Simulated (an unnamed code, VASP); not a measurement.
# Ru (Ruthenium): VASP beside the unnamed code, part 2 of 2

Wanted: the spread between two codes on one cell, functional and k mesh.  The structure shown is frame 72 of VASP's trajectory.

VASP 6.6.1 and the unnamed code.

So far: The structure; VASP: dynamics, PBE.

### Step 3. The unnamed code: single point, PBE

Level of this step: the unnamed code beside VASP: Kohn-Sham DFT, plane waves, PBE (unnamed code).

The unnamed code runs on its default PAW (the set named soft_2) files.

The same cell, functional, mesh and smearing now go to the unnamed code, which takes its cutoff from its data sets.

Contents of input.yaml:

```yaml
crystal:
  lattice:
    - [8.450092, 0.0, 0.0]
    - [-4.225046, 7.317994, 0.0]
    - [0.0, 0.0, 8.888137]
  atoms:
    - { symbol: Ru, position: [0.2149787438, 0.0900184668, 0.4070913848] }
    - { symbol: Ru, position: [0.188569601, 0.0804861004, 0.8975995757] }
    - { symbol: Ru, position: [0.2141992038, 0.4337893691, 0.3842063866] }
    - { symbol: Ru, position: [0.2777105071, 0.5131201255, 0.8860709505] }
    - { symbol: Ru, position: [0.211000557, 0.755641505, 0.4009895437] }
    - { symbol: Ru, position: [0.1812861799, 0.7648470332, 0.9099289311] }
    - { symbol: Ru, position: [0.5388660685, 0.0992509559, 0.3778359852] }
    - { symbol: Ru, position: [0.5052358936, 0.0982623107, 0.9112368542] }
    - { symbol: Ru, position: [0.5402989516, 0.4161977996, 0.3928627563] }
    - { symbol: Ru, position: [0.5238908269, 0.4184093346, 0.9024730379] }
    - { symbol: Ru, position: [0.5465564638, 0.7796602457, 0.404551145] }
    - { symbol: Ru, position: [0.658363495, 0.9021438115, 0.9206773028] }
    - { symbol: Ru, position: [0.8918740611, 0.106452301, 0.4086174639] }
    - { symbol: Ru, position: [0.9331332658, 0.175732038, 0.8637703267] }
    - { symbol: Ru, position: [0.8836264658, 0.4305067755, 0.4005813592] }
    - { symbol: Ru, position: [0.8370619997, 0.421322018, 0.8983850046] }
    - { symbol: Ru, position: [0.8742937694, 0.7505406536, 0.4025524134] }
    - { symbol: Ru, position: [0.8624088901, 0.7432279939, 0.8844565515] }
    - { symbol: Ru, position: [0.0747733974, 0.1967875349, 0.1365436874] }
    - { symbol: Ru, position: [0.1360246232, 0.2318318381, 0.6357337876] }
    - { symbol: Ru, position: [0.0821852184, 0.5371905197, 0.1396443372] }
    - { symbol: Ru, position: [0.0801266967, 0.5286264241, 0.6612168557] }
    - { symbol: Ru, position: [0.0868058862, 0.8705045399, 0.1610841507] }
    - { symbol: Ru, position: [0.0920657947, 0.8643102194, 0.6509936784] }
    - { symbol: Ru, position: [0.4011547462, 0.2016989902, 0.1487610958] }
    - { symbol: Ru, position: [0.425930354, 0.1876165791, 0.6469706756] }
    - { symbol: Ru, position: [0.4395486618, 0.5544177817, 0.1524488203] }
    - { symbol: Ru, position: [0.4435730938, 0.5455887228, 0.6247623096] }
    - { symbol: Ru, position: [0.4134180328, 0.8638204677, 0.1502969632] }
    - { symbol: Ru, position: [0.4248030954, 0.8432425607, 0.6868860145] }
    - { symbol: Ru, position: [0.7575215799, 0.1988300346, 0.1393144593] }
    - { symbol: Ru, position: [0.7497493593, 0.2102531103, 0.6323466886] }
    - { symbol: Ru, position: [0.7491089054, 0.5303421949, 0.1453567829] }
    - { symbol: Ru, position: [0.7557835021, 0.5318411029, 0.6414677227] }
    - { symbol: Ru, position: [0.7657178992, 0.8713807363, 0.1761295984] }
    - { symbol: Ru, position: [0.7772262619, 0.8847386319, 0.6420589602] }
hamiltonian:
  xc: pbe
  pseudopotentials: { kind: paw }
kpoints:
  mp_grid: { grid: [2, 2, 2] }
scf:
  occupations: { method: fermi_dirac, width: 0.0259 }
  n_extra_bands: 13
output:
  forces: true
  stress: true
  eigenvalues: true
```

On the command line:

```
$ dft run input.yaml --threads 8 --pin off --max-ram 18432MiB --backend cpu --events-out ev --progress --plain --runs-dir out
```

Numbers of over 12 decimals in the logs are rounded to 6 here.

Log:

```text
scf.n_extra_bands = 13 over 288 filled bands (N_el = 576.0): the run solves 301 bands
Engine: dft, aarch64-unknown-linux-gnu
Pseudopotentials: kind: paw
Pseudopotential: Ru, paw, valence charge 16, recommended cutoff 420 eV (normal), Ru.paw
Functional definition: PBE
  parameter kappa = 0.804
  parameter beta = 0.066725
  exchange = pbe_x(kappa = kappa, mu = beta*pi^2/3)
  correlation = pbe_c(beta = beta)
Crystal: 36 atoms, lattice volume = 549.622 Å³
Basis set: ecut = 420 eV, 10691 PW (Γ), exchange–correlation on 120×120×120 points (8 copies of the dense FFT grid, shifted against one another)
Bands: 301, of which v1, the nominal top of the filled ones, is band 288 counted from 1 (287 counted from 0)
Symmetry: 1 space group operations
Space group: P1 (ITA 1), of the structure as read, at distance tolerance 8.2e-5 Å
k-points: 8
Non-local potential: Ru, projectors of the file, l = 0: 3, l = 1: 2, l = 2: 2, l = 3: 1
PAW form: soft (Blöchl's): semilocal exchange-correlation on the pseudo side does not see the compensation charge
PAW one-centre angular grid: Ru, 590 points (default); XC on 64 Gauss nodes
Initial density: superposition of atomic densities (neutral atoms: chi_scale 0, normalization atom), corrected by the library's trained network
Initial wavefunctions: pseudopotential atomic-orbital guess
Functional: x = pbe(κ = 0.804, μ = 0.219515), c = pbe(β = 0.066725)
SCF iter   1: F=—  HF=-211622.727790 eV  |F-HF|=—  |Δ(HF+E_count)|=         —  Δρ=1.18e-2  dr2=1.52e0  ethr=1.77e-3  ⟨swp⟩=4.9  Hψ=7861  notcnv=0
preconditioner: auto → Kerker (q_TF=auto, 2.750 Å⁻¹)  [metal: Δε(μ)=0.010 eV  Ē_g=3.163 eV  σ=0.026 eV  W_gap=0.09  n_scr=210 (ndim 8)  ℏωp=26.9 eV  f_vac=0.000  D(μ)=45.70/eV (n_scr^D=550)]
SCF iter   2: F=—  HF=-211622.714436 eV  |F-HF|=—  |Δ(HF+E_count)|=   1.34e-2  Δρ=5.01e-3  dr2=8.80e-2  ethr=2.64e-4  ⟨swp⟩=1.0  Hψ=3072  notcnv=0
SCF iter   3: F=—  HF=-211622.722562 eV  |F-HF|=—  |Δ(HF+E_count)|=   8.13e-3  Δρ=1.87e-3  dr2=1.83e-2  ethr=1.53e-5  ⟨swp⟩=1.9  Hψ=3019  notcnv=0
SCF iter   4: F=—  HF=-211622.724233 eV  |F-HF|=—  |Δ(HF+E_count)|=   1.67e-3  Δρ=4.03e-4  dr2=1.77e-3  ethr=3.18e-6  ⟨swp⟩=2.6  Hψ=4211  notcnv=0
SCF iter   5: F=—  HF=-211622.724168 eV  |F-HF|=—  |Δ(HF+E_count)|=   6.53e-5  Δρ=1.80e-4  dr2=3.76e-4  ethr=3.08e-7  ⟨swp⟩=2.0  Hψ=3396  notcnv=0
SCF iter   6: F=—  HF=-211622.724140 eV  |F-HF|=—  |Δ(HF+E_count)|=   2.80e-5  Δρ=5.97e-5  dr2=4.78e-5  ethr=6.52e-8  ⟨swp⟩=2.0  Hψ=3063  notcnv=0
SCF iter   7: F=—  HF=-211622.721830 eV  |F-HF|=—  |Δ(HF+E_count)|=   2.31e-3  Δρ=3.31e-5  dr2=1.31e-5  ethr=8.31e-9  ⟨swp⟩=2.0  Hψ=3398  notcnv=0
SCF iter   8: F=—  HF=-211622.721830 eV  |F-HF|=—  |Δ(HF+E_count)|=   7.09e-7  Δρ=9.09e-6  dr2=6.36e-7  ethr=2.28e-9  ⟨swp⟩=2.0  Hψ=2970  notcnv=0
SCF iter   9: F=—  HF=-211622.721830 eV  |F-HF|=—  |Δ(HF+E_count)|=   1.46e-8  Δρ=4.43e-6  dr2=2.10e-7  ethr=1.74e-11  ⟨swp⟩=4.0  Hψ=7515  notcnv=0
SCF iter  10: F=-211622.721830 eV  HF=-211622.721830 eV  |F-HF|=4.97e-8  |Δ(HF+E_count)|=   1.08e-8  Δρ=2.15e-6  dr2=5.74e-8  ethr=1.74e-11  ⟨swp⟩=3.0  Hψ=7058  notcnv=0
SCF 1 converged in 10 iterations: F = -211622.721830 eV  dr2 = 5.74e-8
  greatest PAW one-centre occupation: 0.998 electrons in one spin orbital (limit 2), on the Ru atom at site 11 (counted from 0), in its partial waves of l = 0
SCF converged after 10 iterations
Free energy (F): -211622.721830 eV
Harris-Foulkes:  -211622.721830 eV  (|F-HF|=4.97e-8)
Internal energy: -211622.618926 eV  (E = F + TS)
E sigma→0 (E₀):  -211622.670378 eV
Entropy (-TS):   -0.102904 eV (-2.858 meV/atom)
Fermi energy:    20.444387 eV
--- Per-component energies (eV) ---
  E_band       = -3567.219392
  E_kinetic    = 18394.497960
  E_local      = -50435.637839  (includes V_loc(G=0)·N_el)
  E_nonlocal   = 12353.390241
  E_hartree    = 16321.021313
  E_xc         = -6810.523510
  E_vxc        = -8545.037568  (∫ρ·V_xc dr)
  E_paw        = -124583.238174  (= ΣΔE_a)
  E_vpaw       = -7976.474651  (= ΣTr[D̂ρ^β])
  E_aug_tail   = -0.006390  (compensation charges beyond the density's cutoff)
  E_ewald      = -76862.122526
  E_smearing   = -0.102904  (= −TS)
  E_closure    = 0.000000  (closes the sum)
  Σ components = -211622.721830   (vs F -211622.721830, Δ=0.00e0)
--- Forces (eV/Å), atoms counted from 1 ---
  atom   1  Ru    -0.32967006    -0.17453137    -0.33603228
  atom   2  Ru     0.10088307     0.32225539     0.10388906
  atom   3  Ru    -0.17430407     0.01944816     0.21383437
  atom   4  Ru    -0.20800832    -0.90266393     0.07861188
  atom   5  Ru    -0.43722219    -0.10111358    -0.20336154
  atom   6  Ru     0.13756375    -0.13130553    -0.16767513
  atom   7  Ru    -0.07880651    -0.41888513     0.41706639
  atom   8  Ru     0.25538672     0.28542130    -0.39461115
  atom   9  Ru    -0.17963070     0.19643582    -0.17833709
  atom  10  Ru     0.34756421     0.48288183    -0.14396628
  atom  11  Ru     0.20093436    -0.29462295    -0.04798060
  atom  12  Ru     0.03473101    -0.27555365     0.07052377
  atom  13  Ru    -0.26023743    -0.18474024    -0.44602452
  atom  14  Ru     0.01260991    -0.46376372     0.23493123
  atom  15  Ru    -0.50888683    -0.21258700    -0.28989116
  atom  16  Ru     0.63199605     0.19443768     0.06440418
  atom  17  Ru     0.06555871     0.24425177     0.17589217
  atom  18  Ru     0.02747517     0.31826281     0.22771695
  atom  19  Ru     0.17647343     0.34998060     0.34019591
  atom  20  Ru    -0.36564225    -0.35570550     0.08786466
  atom  21  Ru     0.25178581    -0.00926967     0.44697215
  atom  22  Ru     0.09143098     0.33185054    -0.64920727
  atom  23  Ru     0.01037129    -0.08175533    -0.26298891
  atom  24  Ru     0.17222658     0.16284947    -0.11780047
[...]
atom  29  Ru     0.29172239     0.22524943     0.18380166
  atom  30  Ru    -0.19272843     0.13497569    -0.35909801
  atom  31  Ru     0.20894746     0.00293865    -0.08252546
  atom  32  Ru     0.04311310    -0.05989502     0.19352091
  atom  33  Ru     0.08721894     0.17738370     0.35004315
  atom  34  Ru     0.02247836    -0.17607122     0.11228108
  atom  35  Ru     0.06235886    -0.03476435     0.17100443
  atom  36  Ru    -0.47304793    -0.16333697     0.02454525
  max |Σ_I F_I| component: 1.63e-5 eV/Å
--- Stress (GPa, compression-positive) ---
      -15.954319      -0.934807      -0.762378
       -0.934807     -20.407717      -1.183536
       -0.762378      -1.183537     -19.509776
  P = ⅓ Tr σ = -18.6239 GPa (-186.239 kbar)
--- Band table (eV; the first three rows and the last of 8) ---
  k-point 0: bands = [... 284 lower, 20.3271, 20.4136, 20.4602, 20.5011, 20.5218, 20.5608, 20.5909, 20.6152, ... 9 higher]
  k-point 1: bands = [... 284 lower, 20.3004, 20.3904, 20.4061, 20.4150, 20.4548, 20.4910, 20.5173, 20.5359, ... 9 higher]
  k-point 2: bands = [... 284 lower, 20.0803, 20.2688, 20.3374, 20.4093, 20.5033, 20.5634, 20.5843, 20.6351, ... 9 higher]
  k-point 7: bands = [... 284 lower, 20.2530, 20.2858, 20.3436, 20.4191, 20.4542, 20.5174, 20.5452, 20.5645, ... 9 higher]
```

The job ended after 29 s (8 threads of Arm Neoverse N1, shared host; peak memory 5.5 GiB; 3.7 min of CPU time).

The run ends at a pressure of -18.62 GPa, with forces up to 0.93 eV/Å.

### Step 4. Differences

Known differences besides the PAW data sets themselves: the data sets hold 576 valence electrons in the unnamed code (default PAW (the set named soft_2) files) and 288 in VASP; the cutoff is 420 eV in the unnamed code and 220 eV in VASP (PREC = Normal, projectors in real space); VASP leaves aspherical gradient terms in its spheres out (LASPH is not set), the unnamed code keeps them. Total energies have different zeros and are not compared.

Forces on 10 of the 36 atoms, picked by the larger force of the two programs (eV/Å; atoms numbered as in POSCAR):

```
atom         unnamed x, y, z            VASP x, y, z
 Ru4   -0.208, -0.903, 0.079   -0.182, -0.874, 0.054
 Ru7   -0.079, -0.419, 0.417   -0.114, -0.404, 0.357
 Ru8    0.255, 0.285, -0.395    0.208, 0.287, -0.360
Ru10    0.348, 0.483, -0.144    0.367, 0.446, -0.099
Ru13  -0.260, -0.185, -0.446  -0.241, -0.178, -0.398
Ru14    0.013, -0.464, 0.235   -0.048, -0.573, 0.232
Ru15  -0.509, -0.213, -0.290  -0.490, -0.199, -0.236
Ru16     0.632, 0.194, 0.064     0.574, 0.196, 0.078
Ru19     0.176, 0.350, 0.340     0.138, 0.299, 0.318
Ru22    0.091, 0.332, -0.649    0.064, 0.326, -0.614
```

The forces differ by 36 meV/Å r.m.s., which is 14.7 % of the r.m.s. force of 0.25 eV/Å (both taken over all components).

### Step 5. Looking for the cause

The difference is large enough to ask for its cause, so further runs change the set-up of one program at a time, as the table lists.

```
                                    run  r.m.s. force difference (% of the r.m.s. force)
                               as above                                               15
The unnamed code's larger PAW set (cutoff 840 eV)                                               15
```

The further unnamed-code run took 99 s on 8 threads of Arm Neoverse N1, shared host.

### Step 6. Summary of results

```yaml
r_m_s_force_difference_single_point_pbe: 15 % of the r.m.s. force
```

What this shows: The r.m.s. force difference is 15 % of the r.m.s. force (single point, PBE), beyond the 3 % picked in this series as the mark of a large difference. For single point, PBE: no further run halves the r.m.s. force difference; only the unnamed code's side was varied. 1 further run on this material is not shown. Differences of this kind measure data sets and numerical settings, not the functional's error against experiment.

[Lines on the potential files, build, host, timing and source positions are cut from VASP's logs without a mark.]

[Logs are printed without paths, hosts, clocks, repeated set-up lines and the standing remarks that a program may print on its own settings, such as how far it seeks lower states.]

[Hosts, paths, dates, database ids (printed as entryN), source tags and the programs' standing remarks are cut or masked in the printed files.]
